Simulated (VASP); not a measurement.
# MgNiGe: structure and properties in VASP, part 6 of 6

What structure and properties does PBEsol give MgNiGe, and how near are they to the measured ones? The start is a cell from a database of measured crystal structures.

VASP 6.6.1; PBEsol, spin-polarised from a ferromagnetic start; plane waves and PAW (Mg, Ni, Ge_d).

Still holding for the runs below: The k-mesh is coarse for a metal.

So far. Step 5 (Bands along the symmetry lines (PBEsol)): There is no gap at this level. Step 6 (Density of states (PBEsol)): The finer mesh and the other smearing move the Fermi level by -0.01 eV from the 4×7×4 run, a small shift, which tests the Fermi level alone. Of the states within 0.3 eV of the Fermi level, the largest shares in the PAW spheres are Ni d 45 %, Ge p 14 % and Ni p 6 %. The relaxed cell has a, b, c = 6.410, 4.042, 6.855 Å (conventional setting).

## 7. Electric field gradients (PBEsol)

Field gradients probe how far the charge around each nucleus departs from cubic symmetry; LASPH keeps the non-spherical terms inside the spheres.

Input file INCAR:

```
SYSTEM = MgNiGe
PREC = Accurate
ENCUT = 410
EDIFF = 1E-07
NELM = 100
ISMEAR = 1
SIGMA = 0.2
LREAL = .FALSE.
ALGO = Normal
GGA = PS
NBANDS = 73
ISPIN = 2
MAGMOM = 0 0 0 0 1 1 1 1 0 0 0 0
LASPH = .TRUE.
LMAXMIX = 4
LORBIT = 11
LWAVE = .FALSE.
LCHARG = .FALSE.
KPAR = 8
LEFG = .TRUE.
```

Input file POSCAR:

```
MgNiGe
1.0
    6.4101515334      0.0000000000      0.0000000000
    0.0000000000      4.0424247051      0.0000000000
    0.0000000000      0.0000000000      6.8550232309
Mg Ni Ge
4 4 4
Direct
    0.0031147935      0.2500000000      0.6876048186
    0.4968852065      0.7500000000      0.1876048186
    0.5031147935      0.2500000000      0.8123951814
    0.9968852065      0.7500000000      0.3123951814
    0.3444857054      0.2500000000      0.4446750486
    0.1555142946      0.7500000000      0.9446750486
    0.8444857054      0.2500000000      0.0553249514
    0.6555142946      0.7500000000      0.5553249514
    0.2088010428      0.2500000000      0.1180944017
    0.2911989572      0.7500000000      0.6180944017
    0.7088010428      0.2500000000      0.3819055983
    0.7911989572      0.7500000000      0.8819055983
```

Input file KPOINTS:

```
Automatic mesh
0
Gamma
4 7 4
0 0 0
```

PAW data sets: Mg, Ni and Ge_d (PBE family, release 64).

Run with:

```console
$ mpirun -np 8 vasp_std
```

Log:

```text
[... set-up lines as in an earlier step ...]
 entering main loop
       N       E                     dE             d eps       ncg     rms          rms(c)
[... 14 cycles as in an earlier step ...]
DAV:  15    -0.560927727423E+02    0.76587E-06   -0.10197E-05 12150   0.187E-02    0.162E-02
DAV:  16    -0.560927719068E+02    0.83549E-06   -0.19389E-06 12714   0.108E-02    0.656E-03
DAV:  17    -0.560927717982E+02    0.10855E-06   -0.66108E-07 10829   0.543E-03    0.225E-03
DAV:  18    -0.560927718808E+02   -0.82591E-07   -0.11652E-07  6699   0.194E-03
ion   1
     0.0000000     0.0000000     0.0000000     0.0988505    -0.3658337     0.0352282
     0.0000337     0.0000000     0.0000000     0.0988505    -0.3658337     0.0352282
     0.0000464     0.0000000     0.0000000     0.0988505    -0.3658337     0.0352282
     0.0000638     0.0000000     0.0000000     0.0988505    -0.3658337     0.0352282
     0.0000879     0.0000000     0.0000000     0.0988505    -0.3658337     0.0352282

     0.0000000    -0.0000000     0.0000000     3.1561810    -6.2577100     0.3110843
     0.0000337    -0.0000000     0.0000000     3.1561776    -6.2577034     0.3110840
     0.0000464    -0.0000000     0.0000000     3.1561755    -6.2576992     0.3110838
     0.0000638    -0.0000000     0.0000000     3.1561720    -6.2576923     0.3110834
     0.0000879    -0.0000000     0.0000000     3.1561661    -6.2576807     0.3110828

ion   2
     0.0000000    -0.0000000    -0.0000000     0.0988505     0.3658337     0.0352282
     0.0000337    -0.0000000    -0.0000000     0.0988505     0.3658337     0.0352282
     0.0000464    -0.0000000    -0.0000000     0.0988505     0.3658337     0.0352282
     0.0000638    -0.0000000    -0.0000000     0.0988505     0.3658337     0.0352282
     0.0000879    -0.0000000    -0.0000000     0.0988505     0.3658337     0.0352282

     0.0000000     0.0000000    -0.0000000     3.1561810     6.2577100     0.3110843
     0.0000337     0.0000000    -0.0000000     3.1561776     6.2577034     0.3110840
     0.0000464     0.0000000    -0.0000000     3.1561755     6.2576992     0.3110838
     0.0000638     0.0000000    -0.0000000     3.1561720     6.2576923     0.3110834
     0.0000879     0.0000000    -0.0000000     3.1561661     6.2576807     0.3110828

ion   3
     0.0000000    -0.0000000    -0.0000000     0.0988505     0.3658337     0.0352282
     0.0000337    -0.0000000    -0.0000000     0.0988505     0.3658337     0.0352282
     0.0000464    -0.0000000    -0.0000000     0.0988505     0.3658337     0.0352282
     0.0000638    -0.0000000    -0.0000000     0.0988505     0.3658337     0.0352282
     0.0000879    -0.0000000    -0.0000000     0.0988505     0.3658337     0.0352282

     0.0000000     0.0000000     0.0000000     3.1561810     6.2577100     0.3110843
     0.0000337     0.0000000     0.0000000     3.1561776     6.2577034     0.3110840
     0.0000464     0.0000000     0.0000000     3.1561755     6.2576992     0.3110838
     0.0000638     0.0000000     0.0000000     3.1561720     6.2576923     0.3110834
     0.0000879     0.0000000     0.0000000     3.1561661     6.2576807     0.3110828

ion   4
     0.0000000    -0.0000000    -0.0000000     0.0988505    -0.3658337     0.0352282
     0.0000337    -0.0000000    -0.0000000     0.0988505    -0.3658337     0.0352282
     0.0000464    -0.0000000    -0.0000000     0.0988505    -0.3658337     0.0352282
     0.0000638    -0.0000000    -0.0000000     0.0988505    -0.3658337     0.0352282
     0.0000879    -0.0000000    -0.0000000     0.0988505    -0.3658337     0.0352282

     0.0000000    -0.0000000    -0.0000000     3.1561810    -6.2577100     0.3110843
     0.0000337    -0.0000000    -0.0000000     3.1561776    -6.2577034     0.3110840
     0.0000464    -0.0000000    -0.0000000     3.1561755    -6.2576992     0.3110838
     0.0000638    -0.0000000    -0.0000000     3.1561720    -6.2576923     0.3110834
     0.0000879    -0.0000000    -0.0000000     3.1561661    -6.2576807     0.3110828

ion   5
     0.0000000     0.0000000     0.0000000     1.8984594     3.1235825    -1.0900834
     0.0000452     0.0000000     0.0000000     1.8984593     3.1235825    -1.0900834
     0.0000622     0.0000000     0.0000000     1.8984593     3.1235825    -1.0900834
     0.0000857     0.0000000     0.0000000     1.8984593     3.1235824    -1.0900834
     0.0001180     0.0000000     0.0000000     1.8984592     3.1235823    -1.0900834

     0.0000000     0.0000000     0.0000000    19.3386892    12.0064161   -13.5351045
     0.0000452     0.0000000     0.0000000    19.3385227    12.0066042   -13.5349562
     0.0000622     0.0000000     0.0000000    19.3384283    12.0067089   -13.5348683
     0.0000857     0.0000000     0.0000000    19.3382748    12.0068782   -13.5347229
     0.0001180     0.0000000     0.0000000    19.3380264    12.0071502   -13.5344839

ion   6
     0.0000000    -0.0000000    -0.0000000     1.8984594    -3.1235825    -1.0900834
     0.0000452    -0.0000000    -0.0000000     1.8984593    -3.1235825    -1.0900834
     0.0000622    -0.0000000    -0.0000000     1.8984593    -3.1235825    -1.0900834
     0.0000857    -0.0000000    -0.0000000     1.8984593    -3.1235824    -1.0900834
     0.0001180    -0.0000000    -0.0000000     1.8984592    -3.1235823    -1.0900834

     0.0000000    -0.0000000    -0.0000000    19.3386892   -12.0064161   -13.5351045
     0.0000452    -0.0000000    -0.0000000    19.3385227   -12.0066042   -13.5349562
     0.0000622    -0.0000000    -0.0000000    19.3384283   -12.0067089   -13.5348683
     0.0000857    -0.0000000    -0.0000000    19.3382748   -12.0068782   -13.5347229
     0.0001180    -0.0000000    -0.0000000    19.3380264   -12.0071502   -13.5344839

ion   7
     0.0000000     0.0000000    -0.0000000     1.8984594    -3.1235825    -1.0900834
     0.0000452     0.0000000    -0.0000000     1.8984593    -3.1235825    -1.0900834
     0.0000622     0.0000000    -0.0000000     1.8984593    -3.1235825    -1.0900834
     0.0000857     0.0000000    -0.0000000     1.8984593    -3.1235824    -1.0900834
     0.0001180     0.0000000    -0.0000000     1.8984592    -3.1235823    -1.0900834

     0.0000000     0.0000000    -0.0000000    19.3386892   -12.0064161   -13.5351045
     0.0000452     0.0000000    -0.0000000    19.3385227   -12.0066042   -13.5349562
     0.0000622     0.0000000    -0.0000000    19.3384283   -12.0067089   -13.5348683
     0.0000857     0.0000000    -0.0000000    19.3382748   -12.0068782   -13.5347229
     0.0001180     0.0000000    -0.0000000    19.3380264   -12.0071502   -13.5344839

ion   8
     0.0000000    -0.0000000     0.0000000     1.8984594     3.1235825    -1.0900834
     0.0000452    -0.0000000     0.0000000     1.8984593     3.1235825    -1.0900834
     0.0000622    -0.0000000     0.0000000     1.8984593     3.1235825    -1.0900834
     0.0000857    -0.0000000     0.0000000     1.8984593     3.1235824    -1.0900834
     0.0001180    -0.0000000     0.0000000     1.8984592     3.1235823    -1.0900834

     0.0000000    -0.0000000     0.0000000    19.3386892    12.0064161   -13.5351045
     0.0000452    -0.0000000     0.0000000    19.3385227    12.0066042   -13.5349562
     0.0000622    -0.0000000     0.0000000    19.3384283    12.0067089   -13.5348683
     0.0000857    -0.0000000     0.0000000    19.3382748    12.0068782   -13.5347229
     0.0001180    -0.0000000     0.0000000    19.3380264    12.0071502   -13.5344839

ion   9
     0.0000000     0.0000000    -0.0000000     0.0009462     0.2429998    -0.1519402
     0.0000487     0.0000000    -0.0000000     0.0009462     0.2429998    -0.1519402
     0.0000636     0.0000000    -0.0000000     0.0009462     0.2429998    -0.1519402
     0.0000831     0.0000000    -0.0000000     0.0009462     0.2429999    -0.1519402
     0.0001085     0.0000000    -0.0000000     0.0009462     0.2429999    -0.1519402

     0.0000000     0.0000000    -0.0000000    -2.9569513    39.4721659   -33.1534297
     0.0000487     0.0000000    -0.0000000    -2.9567728    39.4708301   -33.1522574
     0.0000636     0.0000000    -0.0000000    -2.9566873    39.4702071   -33.1517101
     0.0000831     0.0000000    -0.0000000    -2.9565574    39.4692689   -33.1508854
     0.0001085     0.0000000    -0.0000000    -2.9563614    39.4678636   -33.1496499

ion  10
     0.0000000     0.0000000     0.0000000     0.0009462    -0.2429998    -0.1519402
     0.0000487     0.0000000     0.0000000     0.0009462    -0.2429998    -0.1519402
     0.0000636     0.0000000     0.0000000     0.0009462    -0.2429998    -0.1519402
     0.0000831     0.0000000     0.0000000     0.0009462    -0.2429999    -0.1519402
     0.0001085     0.0000000     0.0000000     0.0009462    -0.2429999    -0.1519402

     0.0000000     0.0000000     0.0000000    -2.9569513   -39.4721659   -33.1534297
     0.0000487     0.0000000     0.0000000    -2.9567728   -39.4708301   -33.1522574
     0.0000636     0.0000000     0.0000000    -2.9566873   -39.4702071   -33.1517101
     0.0000831     0.0000000     0.0000000    -2.9565574   -39.4692689   -33.1508854
     0.0001085     0.0000000     0.0000000    -2.9563614   -39.4678636   -33.1496499

ion  11
     0.0000000    -0.0000000     0.0000000     0.0009462    -0.2429998    -0.1519402
     0.0000487    -0.0000000     0.0000000     0.0009462    -0.2429998    -0.1519402
     0.0000636    -0.0000000     0.0000000     0.0009462    -0.2429998    -0.1519402
     0.0000831    -0.0000000     0.0000000     0.0009462    -0.2429999    -0.1519402
     0.0001085    -0.0000000     0.0000000     0.0009462    -0.2429999    -0.1519402

     0.0000000    -0.0000000     0.0000000    -2.9569513   -39.4721659   -33.1534297
     0.0000487    -0.0000000     0.0000000    -2.9567728   -39.4708301   -33.1522574
     0.0000636    -0.0000000     0.0000000    -2.9566873   -39.4702071   -33.1517101
     0.0000831    -0.0000000     0.0000000    -2.9565574   -39.4692689   -33.1508854
     0.0001085    -0.0000000     0.0000000    -2.9563614   -39.4678636   -33.1496499

ion  12
     0.0000000    -0.0000000    -0.0000000     0.0009462     0.2429998    -0.1519402
     0.0000487    -0.0000000    -0.0000000     0.0009462     0.2429998    -0.1519402
     0.0000636    -0.0000000    -0.0000000     0.0009462     0.2429998    -0.1519402
     0.0000831    -0.0000000    -0.0000000     0.0009462     0.2429999    -0.1519402
     0.0001085    -0.0000000    -0.0000000     0.0009462     0.2429999    -0.1519402

     0.0000000    -0.0000000    -0.0000000    -2.9569513    39.4721659   -33.1534297
     0.0000487    -0.0000000    -0.0000000    -2.9567728    39.4708301   -33.1522574
     0.0000636    -0.0000000    -0.0000000    -2.9566873    39.4702071   -33.1517101
     0.0000831    -0.0000000    -0.0000000    -2.9565574    39.4692689   -33.1508854
     0.0001085    -0.0000000    -0.0000000    -2.9563614    39.4678636   -33.1496499

   1 F= -.56092772E+02 E0= -.56093399E+02  d E =0.188194E-02  mag=    -0.0000
```

It took 2 min on 8 MPI ranks of Intel Xeon Platinum 8259CL at 2.50GHz (Skylake/Cascade Lake), shared host; peak memory 4.8 GiB.

Parts of OUTCAR (step 7):

```text
   NELECT =     104.0000    total number of electrons

 E-fermi :   6.7955

 spin component 1
 k-point     1 :       0.0000    0.0000    0.0000
  band No.  band energies     occupation
    ...
     46       5.1053      1.00000
     47       5.1867      1.00000
     48       5.1900      1.00000
     49       5.3445      1.00000
     50       6.1307      1.00001
     51       7.6316     -0.00000
     52       7.7483     -0.00000
     53       8.0267     -0.00000
     54       8.5136     -0.00000
     55       9.2349     -0.00000
    ...

 k-point     2 :       0.2500    0.0000    0.0000
  band No.  band energies     occupation
    ...
     46       5.0688      1.00000
     47       5.1888      1.00000
     48       5.4882      1.00000
     49       5.5252      1.00000
     50       6.7273      0.77091
     51       6.8987      0.12128
     52       8.2094     -0.00000
     53       8.3143     -0.00000
     54       8.3677     -0.00000
     55       8.6514     -0.00000
    ...

  Total       -0.0343055     -0.0131475     -0.0207338      0.0000000      0.0000000      0.0000000
  in kB       -0.3094250     -0.1185867     -0.1870120      0.0000000      0.0000000      0.0000000
  external PRESSURE =      -0.2050079 kB  Pullay stress =       0.0000000 kB

 POSITION                                       TOTAL-FORCE (eV/Angst)
 -----------------------------------------------------------------------------------
      0.01997      1.01061      4.71355        -0.000301     -0.000000      0.008622
      3.18511      3.03182      1.28604         0.000301     -0.000000      0.008622
      3.22504      1.01061      5.56899        -0.000301      0.000000     -0.008622
      6.39019      3.03182      2.14148         0.000301      0.000000     -0.008622
      2.20821      1.01061      3.04826         0.000926     -0.000000     -0.005577
      0.99687      3.03182      6.47577        -0.000926     -0.000000     -0.005577
      5.41328      1.01061      0.37925         0.000926      0.000000      0.005577
      4.20195      3.03182      3.80677        -0.000926      0.000000      0.005577
      1.33845      1.01061      0.80954        -0.000187     -0.000000     -0.000629
      1.86663      3.03182      4.23705         0.000187      0.000000     -0.000629
      4.54352      1.01061      2.61797        -0.000187      0.000000      0.000629
      5.07171      3.03182      6.04548         0.000187      0.000000      0.000629
 -----------------------------------------------------------------------------------
    total drift:                                0.000000      0.000000     -0.000000

  FREE ENERGIE OF THE ION-ELECTRON SYSTEM (eV)
  ---------------------------------------------------
  free  energy   TOTEN  =       -56.0927718808 eV

  energy  without entropy=      -56.0946538162  energy(sigma->0) =      -56.09339919

 Electric field gradients after diagonalization (V/A^2)
 (convention: |V_zz| > |V_xx| > |V_yy|)
----------------------------------------------------------------------
 ion       V_xx      V_yy      V_zz     asymmetry (V_yy - V_xx)/ V_zz
----------------------------------------------------------------------
   1       6.109     2.388    -8.497       0.438
   2       6.109     2.388    -8.497       0.438
   3       6.109     2.388    -8.497       0.438
   4       6.109     2.388    -8.497       0.438
   5     -27.210    -2.547    29.756       0.829
   6     -27.210    -2.547    29.756       0.829
   7     -27.210    -2.547    29.756       0.829
   8     -27.210    -2.547    29.756       0.829
   9     -37.416   -26.658    64.074       0.168
  10     -37.416   -26.658    64.074       0.168
  11     -37.416   -26.658    64.074       0.168
  12     -37.416   -26.658    64.074       0.168
----------------------------------------------------------------------

 magnetization (x)
# of ion       s       p       d       tot
------------------------------------------
    1       -0.000  -0.000  -0.000  -0.000
    2       -0.000  -0.000  -0.000  -0.000
    3       -0.000  -0.000  -0.000  -0.000
    4       -0.000  -0.000  -0.000  -0.000
    5       -0.000  -0.000  -0.000  -0.000
    6       -0.000  -0.000  -0.000  -0.000
    7       -0.000  -0.000  -0.000  -0.000
    8       -0.000  -0.000  -0.000  -0.000
    9        0.000  -0.000  -0.000  -0.000
   10        0.000  -0.000  -0.000  -0.000
   11        0.000  -0.000  -0.000  -0.000
   12        0.000  -0.000  -0.000  -0.000
--------------------------------------------------
tot         -0.000  -0.000  -0.000  -0.000

[... 9 parts as in an earlier step ...]

[... 12 further parts left out ...]
```

Numbers from this step:

```
SCF cycles           : 18
bands                : 73
irreducible k-points : 36
free energy (TOTEN)  : -56.0928 eV
Fermi energy         : 6.795 eV
pressure             : -0.02050 GPa
```

Electric field gradients, by row:

```
atom  Vxx (V/Å²)  Vyy (V/Å²)  Vzz (V/Å²)  asymmetry
 Mg1       6.109       2.388      -8.497      0.438
 Mg2       6.109       2.388      -8.497      0.438
 Mg3       6.109       2.388      -8.497      0.438
 Mg4       6.109       2.388      -8.497      0.438
 Ni5      -27.21      -2.547       29.76      0.829
 Ni6      -27.21      -2.547       29.76      0.829
 Ni7      -27.21      -2.547       29.76      0.829
 Ni8      -27.21      -2.547       29.76      0.829
 Ge9      -37.42      -26.66       64.07      0.168
Ge10      -37.42      -26.66       64.07      0.168
Ge11      -37.42      -26.66       64.07      0.168
Ge12      -37.42      -26.66       64.07      0.168
```

The largest gradient, 64.07 V/Å², sits on Ge9 and like sites; times the quadrupole moment of a nucleus that has one, it gives the coupling that NMR and NQR see.

## 8. What came out

```
relaxed volume                            : 14.80 Å³/atom
relaxed conventional cell a, b, c         : 6.410, 4.042, 6.855 Å
space group after relaxing, within 0.02 Å : Pnma (No. 62)
moment of the cell (6×10×6 mesh)          : 0 μB
band gap                                  : none, a metal
DOS at the Fermi level                    : 4.86 states/eV/cell
largest field gradient Vzz                : 64.07 V/Å² on Ge9
```

With PBEsol, MgNiGe relaxes to 14.80 Å³/atom in space group Pnma, comes out as a metal and loses the moments it was started with. Against the listed cell the volume lies -2.9 % (a -1.0 %, b -0.7 %, c -1.3 %). Bands along the symmetry lines (PBEsol): Of the bands kept, 6 cross the Fermi level on this path. Spin-orbit coupling is left out; it would split some degenerate bands. The k-sampling is coarse for a metal, so the Fermi level, moments, pressures and the shape of the cell carry errors. Only the typed magnetic starts were tried, so the magnetic ground state may differ and with it the other results. No search among competing phases was made, and a listed structure need not be the one stable at ambient conditions. All values are for a static lattice at zero temperature.

Calculation against experiment:

| quantity | measured | PBEsol |
| --- | --- | --- |
| lattice constant a (Å) | 6.4742 | 6.410 (-1.0 %) |
| lattice constant b (Å) | 4.0716 | 4.042 (-0.7 %) |
| lattice constant c (Å) | 6.9426 | 6.855 (-1.3 %) |

Measured values from arxiv:1210.7613 (2012).

Verdict: The lattice constant a is off by -1.0 %. The lattice constant b is off by -0.7 %. The lattice constant c is off by -1.3 %. The magnetic state of these runs (no moments) need not be that of the sample, so the match is not graded. For lattice constants the calculation has a static lattice, without zero-point motion or thermal expansion (measured at up to 300 K).

[Lines on the potential files, build, host, timing and source positions are cut from VASP's logs without a mark.]

[Logs are printed without paths, hosts, clocks, repeated set-up lines and the standing remarks that a program may print on its own settings, such as how far it seeks lower states.]

[Hosts, paths, dates, database ids (printed as entryN), source tags and the programs' standing remarks are cut or masked in the printed files.]

[A measured line is paired with the nearest computed mode of its activity, which favours agreement.]

[In band tables of VASP the shares of atoms and orbitals are scaled to a sum of 1 inside the atoms' spheres.]
